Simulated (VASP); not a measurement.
# MnSe (Pm-3m) in VASP: single point with PBEsol

Aim: the single point of MnSe with PBEsol.

Program: VASP 6.6.1. These are calculated values, not measurements. Logs are shortened: lines on timing, memory, paths and dates and some standing lists are left out, and cuts for length are marked.

**1. The structure**

It takes space group Pm-3m (No. 221, cubic). Conventional cell: a = 3.432 Å, b = 3.432 Å, c = 3.432 Å, α = 90.00°, β = 90.00°, γ = 90.00°. Mn (site symmetry m-3m) is surrounded by 8 Se at 2.97 Å. Se (site symmetry m-3m) has 8 Mn at 2.97 Å as nearest neighbours.

**2. Single point, PBEsol, collinear spin, typed start**

Contents of INCAR:

```
PREC = Accurate
ENCUT = 520
EDIFF = 1E-6
ISMEAR = 0
SIGMA = 0.15
LREAL = F
LASPH = T
NELM = 150
ALGO = Fast
ISIF = 2
LWAVE = F
LCHARG = F
ISPIN = 2
MAGMOM = 4.63 0
LORBIT = 11
LMAXMIX = 4
GGA = PS
NBANDS = 20
```

Contents of KPOINTS:

```
Automatic mesh
0
Gamma
  16 16 16
```

Contents of POSCAR:

```
MnSe
1.0
   -1.1440083133      2.2880166266      2.2880166266
    2.2880166266     -1.1440083133      2.2880166266
    2.2880166266      2.2880166266     -1.1440083133
Mn Se
1 1
Direct
    0.0000000000      0.0000000000      0.0000000000
    0.5000000000      0.5000000000      0.5000000000
```

Potentials or basis: VASP PAW PBE potentials, release 64 (Mn_pv, Se).

Launch:

```
cat potpaw_PBE.64/Mn_pv/POTCAR potpaw_PBE.64/Se/POTCAR > POTCAR
mpirun -np 1 vasp_std > vasp.out
```

OUTCAR:

```text
PREC = Accurate
   ENCUT = 520
   EDIFF = 1E-6
   ISMEAR = 0
   LREAL = F
   LASPH = T
   NELM = 150
   ISIF = 2
   ISPIN = 2
   LORBIT = 11
   GGA = PS

 ion  position               nearest neighbor table
   1  0.000  0.000  0.000-   2 2.97   2 2.97   2 2.97   2 2.97   2 2.97   2 2.97   2 2.97   2 2.97

   2  0.500  0.500  0.500-   1 2.97   1 2.97   1 2.97   1 2.97   1 2.97   1 2.97   1 2.97   1 2.97

  LATTYP: Found a simple cubic cell.
 ALAT       =     3.4320249399

  Lattice vectors:

 A1 = (  -1.1440083133,   2.2880166266,   2.2880166266)
 A2 = (   2.2880166266,  -1.1440083133,   2.2880166266)
 A3 = (   2.2880166266,   2.2880166266,  -1.1440083133)

Analysis of symmetry for initial positions (statically):
=====================================================================
 Subroutine PRICEL returns:
 Original cell was already a primitive cell.

 Routine SETGRP: Setting up the symmetry group for a
 simple cubic supercell.

 Subroutine GETGRP returns: Found 48 space group operations
 (whereof 48 operations were pure point group operations)
 out of a pool of 48 trial point group operations.

The static configuration has the point symmetry O_h .

Analysis of symmetry for dynamics (positions and initial velocities):
=====================================================================
 Subroutine PRICEL returns:
 Original cell was already a primitive cell.

 Routine SETGRP: Setting up the symmetry group for a
 simple cubic supercell.

 Subroutine GETGRP returns: Found 48 space group operations
 (whereof 48 operations were pure point group operations)
 out of a pool of 48 trial point group operations.

The dynamic configuration has the point symmetry O_h .

Analysis of structural, dynamic, and magnetic symmetry:
=====================================================================
 Subroutine PRICEL returns:
 Original cell was already a primitive cell.

 Routine SETGRP: Setting up the symmetry group for a
 simple cubic supercell.

 Subroutine GETGRP returns: Found 48 space group operations
 (whereof 48 operations were pure point group operations)
 out of a pool of 48 trial point group operations.

The overall configuration has the point symmetry O_h .

 Subroutine INISYM returns: Found 48 space group operations
 (whereof 48 operations are pure point group operations),
 and found     1 'primitive' translations

----------------------------------------------------------------------------------------

                                     Primitive cell

  volume of cell :      40.4251

  direct lattice vectors                    reciprocal lattice vectors
    -1.144008313  2.288016627  2.288016627    -0.097124391  0.194248783  0.194248783
     2.288016627 -1.144008313  2.288016627     0.194248783 -0.097124391  0.194248783
     2.288016627  2.288016627 -1.144008313     0.194248783  0.194248783 -0.097124391

  length of vectors
     3.432024940  3.432024940  3.432024940     0.291373174  0.291373174  0.291373174

  position of ions in fractional coordinates (direct lattice)
     0.000000000  0.000000000  0.000000000
     0.500000000  0.500000000  0.500000000

  ion indices of the primitive-cell ions
   primitive index   ion index
                 1           1
                 2           2

----------------------------------------------------------------------------------------

 KPOINTS: Automatic mesh

Automatic generation of k-mesh.
 Grid dimensions read from file:
 generate k-points for:   16   16   16

 Generating k-lattice:

  Cartesian coordinates                     Fractional coordinates (reciprocal lattice)
    -0.006070274  0.012140549  0.012140549     0.062500000  0.000000000  0.000000000
     0.012140549 -0.006070274  0.012140549     0.000000000  0.062500000  0.000000000
     0.012140549  0.012140549 -0.006070274     0.000000000  0.000000000  0.062500000

  Length of vectors
     0.018210823  0.018210823  0.018210823

  Shift w.r.t. Gamma in fractional coordinates (k-lattice)
     0.000000000  0.000000000  0.000000000

 Subroutine IBZKPT returns following result:
 ===========================================

 Found    165 irreducible k-points:

 Following reciprocal coordinates:
            Coordinates               Weight
  0.000000  0.000000  0.000000      1.000000
  0.062500  0.000000  0.000000      6.000000
  0.125000  0.000000  0.000000      6.000000
  0.187500  0.000000  0.000000      6.000000
  0.250000  0.000000  0.000000      6.000000
  0.312500  0.000000  0.000000      6.000000
[... 16 lines left out ...]
  0.437500  0.125000  0.000000     24.000000
  0.500000  0.125000  0.000000     12.000000
 [... further k-points ...]
   k-points           NKPTS =    165   k-points in BZ     NKDIM =    165   number of bands    NBANDS=     20
   number of dos      NEDOS =    301   number of ions     NIONS =      2
   total plane-waves  NPLWV =  21952
   dimension x,y,z NGX =    28 NGY =   28 NGZ =   28
   dimension x,y,z NGXF=    56 NGYF=   56 NGZF=   56
   ions per type =               1   1
   NGX,Y,Z   is equivalent  to a cutoff of  13.56, 13.56, 13.56 a.u.
   NGXF,Y,Z  is equivalent  to a cutoff of  27.13, 27.13, 27.13 a.u.
 SYSTEM =  unknown system
   PREC   = accura    normal or accurate (medium, high low for compatibility)
   ISTART =      0    job   : 0-new  1-cont  2-samecut
   ICHARG =      2    charge: 1-file 2-atom 10-const
   ISPIN  =      2    spin polarized calculation?
   LNONCOLLINEAR =      F non collinear calculations
   LSORBIT =      F    spin-orbit coupling
   LASPH  =      T    aspherical Exc in radial PAW
   ENCUT  =  520.0 eV  38.22 Ry    6.18 a.u.   6.38  6.38  6.38*2*pi/ulx,y,z
   NELM   =    150;   NELMIN=  2; NELMDL= -5     # of ELM steps
   EDIFF  = 0.1E-05   stopping-criterion for ELM
   LREAL  =      F    real-space projection
   EDIFFG = 0.1E-04   stopping-criterion for IOM
   NSW    =      0    number of steps for IOM
   IBRION =     -1    ionic relax: 0-MD 1-quasi-New 2-CG
   NFREE  =      0    steps in history (QN), initial steepest desc. (CG)
   ISIF   =      2    stress and relaxation
   ISYM   =      2    0-nonsym 1-usesym 2-fastsym
   POTIM  = 0.5000    time-step for ionic-motion
   TEBEG  =    0.0;   TEEND  =   0.0 temperature during run
   PSTRESS=    0.0 pullay stress
   NELECT =      19.0000    total number of electrons
   NUPDOWN=      -1.0000    fix difference up-down
   EMIN   =  10.00;   EMAX   =-10.00  energy-range for DOS
   EFERMI =   0.00;   METHOD = LEGACY
   ISMEAR =     0;   SIGMA  =   0.15  broadening in eV -4-tet -1-fermi 0-gaus
   EFERMI_NEDOS =   21; number of points for ismear=-14 and -15
   IALGO  =     68    algorithm
   IMIX   =      4    mixing-type and parameters
     AMIX     =   0.40;   BMIX     =  1.00
     AMIX_MAG =   1.60;   BMIX_MAG =  1.00
  volume/ion in A,a.u.               =      20.21       136.40
  Fermi-wavevector in a.u.,A,eV,Ry     =   1.272845  2.405329 22.043274  1.620135
  Thomas-Fermi vector in A             =   2.405701
   LORBIT       =     11    0 simple, 1 ext, 2 COOP (PROOUT), +10 PAW based schemes
   GGA     = PS    functional components
   LHFCALC =     F    Hartree Fock is set to
   AEXX    =    0.0000 exact exchange contribution
   IVDW    =     0    specifies the selected vdW correction
   LEPSILON=     F    determine dielectric tensor
   LRPA    =     F    only Hartree local field effects (RPA)
 spin polarized calculation
 RMM-DIIS sequential band-by-band and
 Gauss-broadening in eV      SIGMA  =   0.15
  energy-cutoff  :      520.00
  volume of cell :       40.43
 maximum number of plane-waves:      1108
 NGX is ok and might be reduce to    28
   NGX = 13   NGY = 13   NGZ = 13

 number of electron      18.9999994 magnetization       4.4015585

 Free energy of the ion-electron system (eV)
  ---------------------------------------------------
  ext. energy  EPLUGINS =         0.00000000
  ---------------------------------------------------
  free energy    TOTEN  =       -13.04400435 eV

  energy without entropy =      -13.01935920  energy(sigma->0) =      -13.03168177

 E-fermi :   5.4943     XC(G=0): -10.6057

 val. band max:        5.4936705603   @ k =   0.4375   0.4375   0.2500
 cond. band min:       5.4945914158   @ k =   0.5000   0.5000   0.0625
 fundamental gap:      0.0009208555
 Fermi energy:         5.4942662441

 spin component 1

 k-point     1 :       0.0000    0.0000    0.0000
  band No.  band energies     occupation
      1     -44.9252      1.00000
      2     -44.9252      1.00000
      3     -44.9252      1.00000
      4      -8.8208      1.00000
      5       1.9046      1.00000
      6       1.9046      1.00000
[... 12 lines left out ...]
     19      20.5416      0.00000
     20      20.5416      0.00000
[... 507 lines left out ...]
 k-point    24 :       0.5000    0.1250    0.0000
  band No.  band energies     occupation
      1     -44.9351      1.00000
      2     -44.9259      1.00000
      3     -44.9244      1.00000
      4      -7.7326      1.00000
      5      -1.2146      1.00000
      6       1.8610      1.00000
[... 12 lines left out ...]
     19      19.4155      0.00000
     20      21.1456      0.00000

 [... further k-points ...]

 spin component 2

 k-point     1 :       0.0000    0.0000    0.0000
  band No.  band energies     occupation
      1     -40.5711      1.00000
      2     -40.5711      1.00000
      3     -40.5711      1.00000
      4      -8.7294      1.00000
      5       4.2290      1.00000
      6       4.2290      1.00000
[... 12 lines left out ...]
     19      20.9171      0.00000
     20      20.9171      0.00000
[... 507 lines left out ...]
 k-point    24 :       0.5000    0.1250    0.0000
  band No.  band energies     occupation
      1     -40.5838      1.00000
      2     -40.5720      1.00000
      3     -40.5700      1.00000
      4      -7.7020      1.00000
      5      -0.7176      1.00000
      6       3.4362      1.00000
[... 12 lines left out ...]
     19      19.7471      0.00000
     20      21.7510      0.00000

 [... further k-points ...]

------------------------ aborting loop because EDIFF is reached ----------------------------------------

  FORCE on cell =-STRESS in cart. coord.  units (eV):
  Direction    XX          YY          ZZ          XY          YZ          ZX
  --------------------------------------------------------------------------------------
  -------------------------------------------------------------------------------------
  Total       -2.3581576     -2.3581576     -2.3581576     -0.0000000     -0.0000000     -0.0000000
  in kB      -93.4613619    -93.4613619    -93.4613619     -0.0000000     -0.0000000     -0.0000000
  external PRESSURE =     -93.4613619 kB  Pullay stress =       0.0000000 kB

 VOLUME and BASIS-vectors are now :
 -----------------------------------------------------------------------------
  energy-cutoff  :      520.00
  volume of cell :       40.43
      direct lattice vectors                 reciprocal lattice vectors
    -1.144008313  2.288016627  2.288016627    -0.097124391  0.194248783  0.194248783
     2.288016627 -1.144008313  2.288016627     0.194248783 -0.097124391  0.194248783
     2.288016627  2.288016627 -1.144008313     0.194248783  0.194248783 -0.097124391

 POSITION                                       TOTAL-FORCE (eV/Angst)
 -----------------------------------------------------------------------------------
      0.00000      0.00000      0.00000        -0.000000     -0.000000     -0.000000
      1.71601      1.71601      1.71601         0.000000      0.000000      0.000000
 -----------------------------------------------------------------------------------
    total drift:                                0.000000     -0.000000      0.000000

  FREE ENERGIE OF THE ION-ELECTRON SYSTEM (eV)
  ---------------------------------------------------
  free  energy   TOTEN  =       -13.0440043452 eV

  energy  without entropy=      -13.0193591984  energy(sigma->0) =      -13.03168177

 total charge

# of ion       s       p       d       tot
------------------------------------------
    1        0.191   6.112   4.948  11.251
    2        1.485   2.248   0.031   3.764
--------------------------------------------------
tot          1.676   8.361   4.979  15.015

 magnetization (x)

# of ion       s       p       d       tot
------------------------------------------
    1        0.023   0.028   4.081   4.132
    2        0.019  -0.022   0.004   0.001
--------------------------------------------------
tot          0.042   0.005   4.085   4.132
```

Run time: 2 min. Hardware: 1 thread of AMD EPYC 9R45 (Zen 5), shared host; peak memory 0.3 GiB.

Results:

```yaml
Free_energy: -13.0440 eV
Pressure: -9.3 GPa
Band_gap_on_the_k_mesh: none (metal or under the smearing width)
Net_moment: 4.40 μB per cell
Site_moments: Mn +4.13; Se +0.00 μB
Valence_electrons_inside_the_program's_atomic_spheres: Mn 11.25; Se 3.76
```

Caveat: the PAW data sets were made with another functional, which shifts forces and pressure a little; a cell with one magnetic atom can't hold antiferromagnetic order, which such compounds often take; semilocal functionals often make such compounds metallic where correlation or magnetic order opens a gap, which also shifts bond lengths.
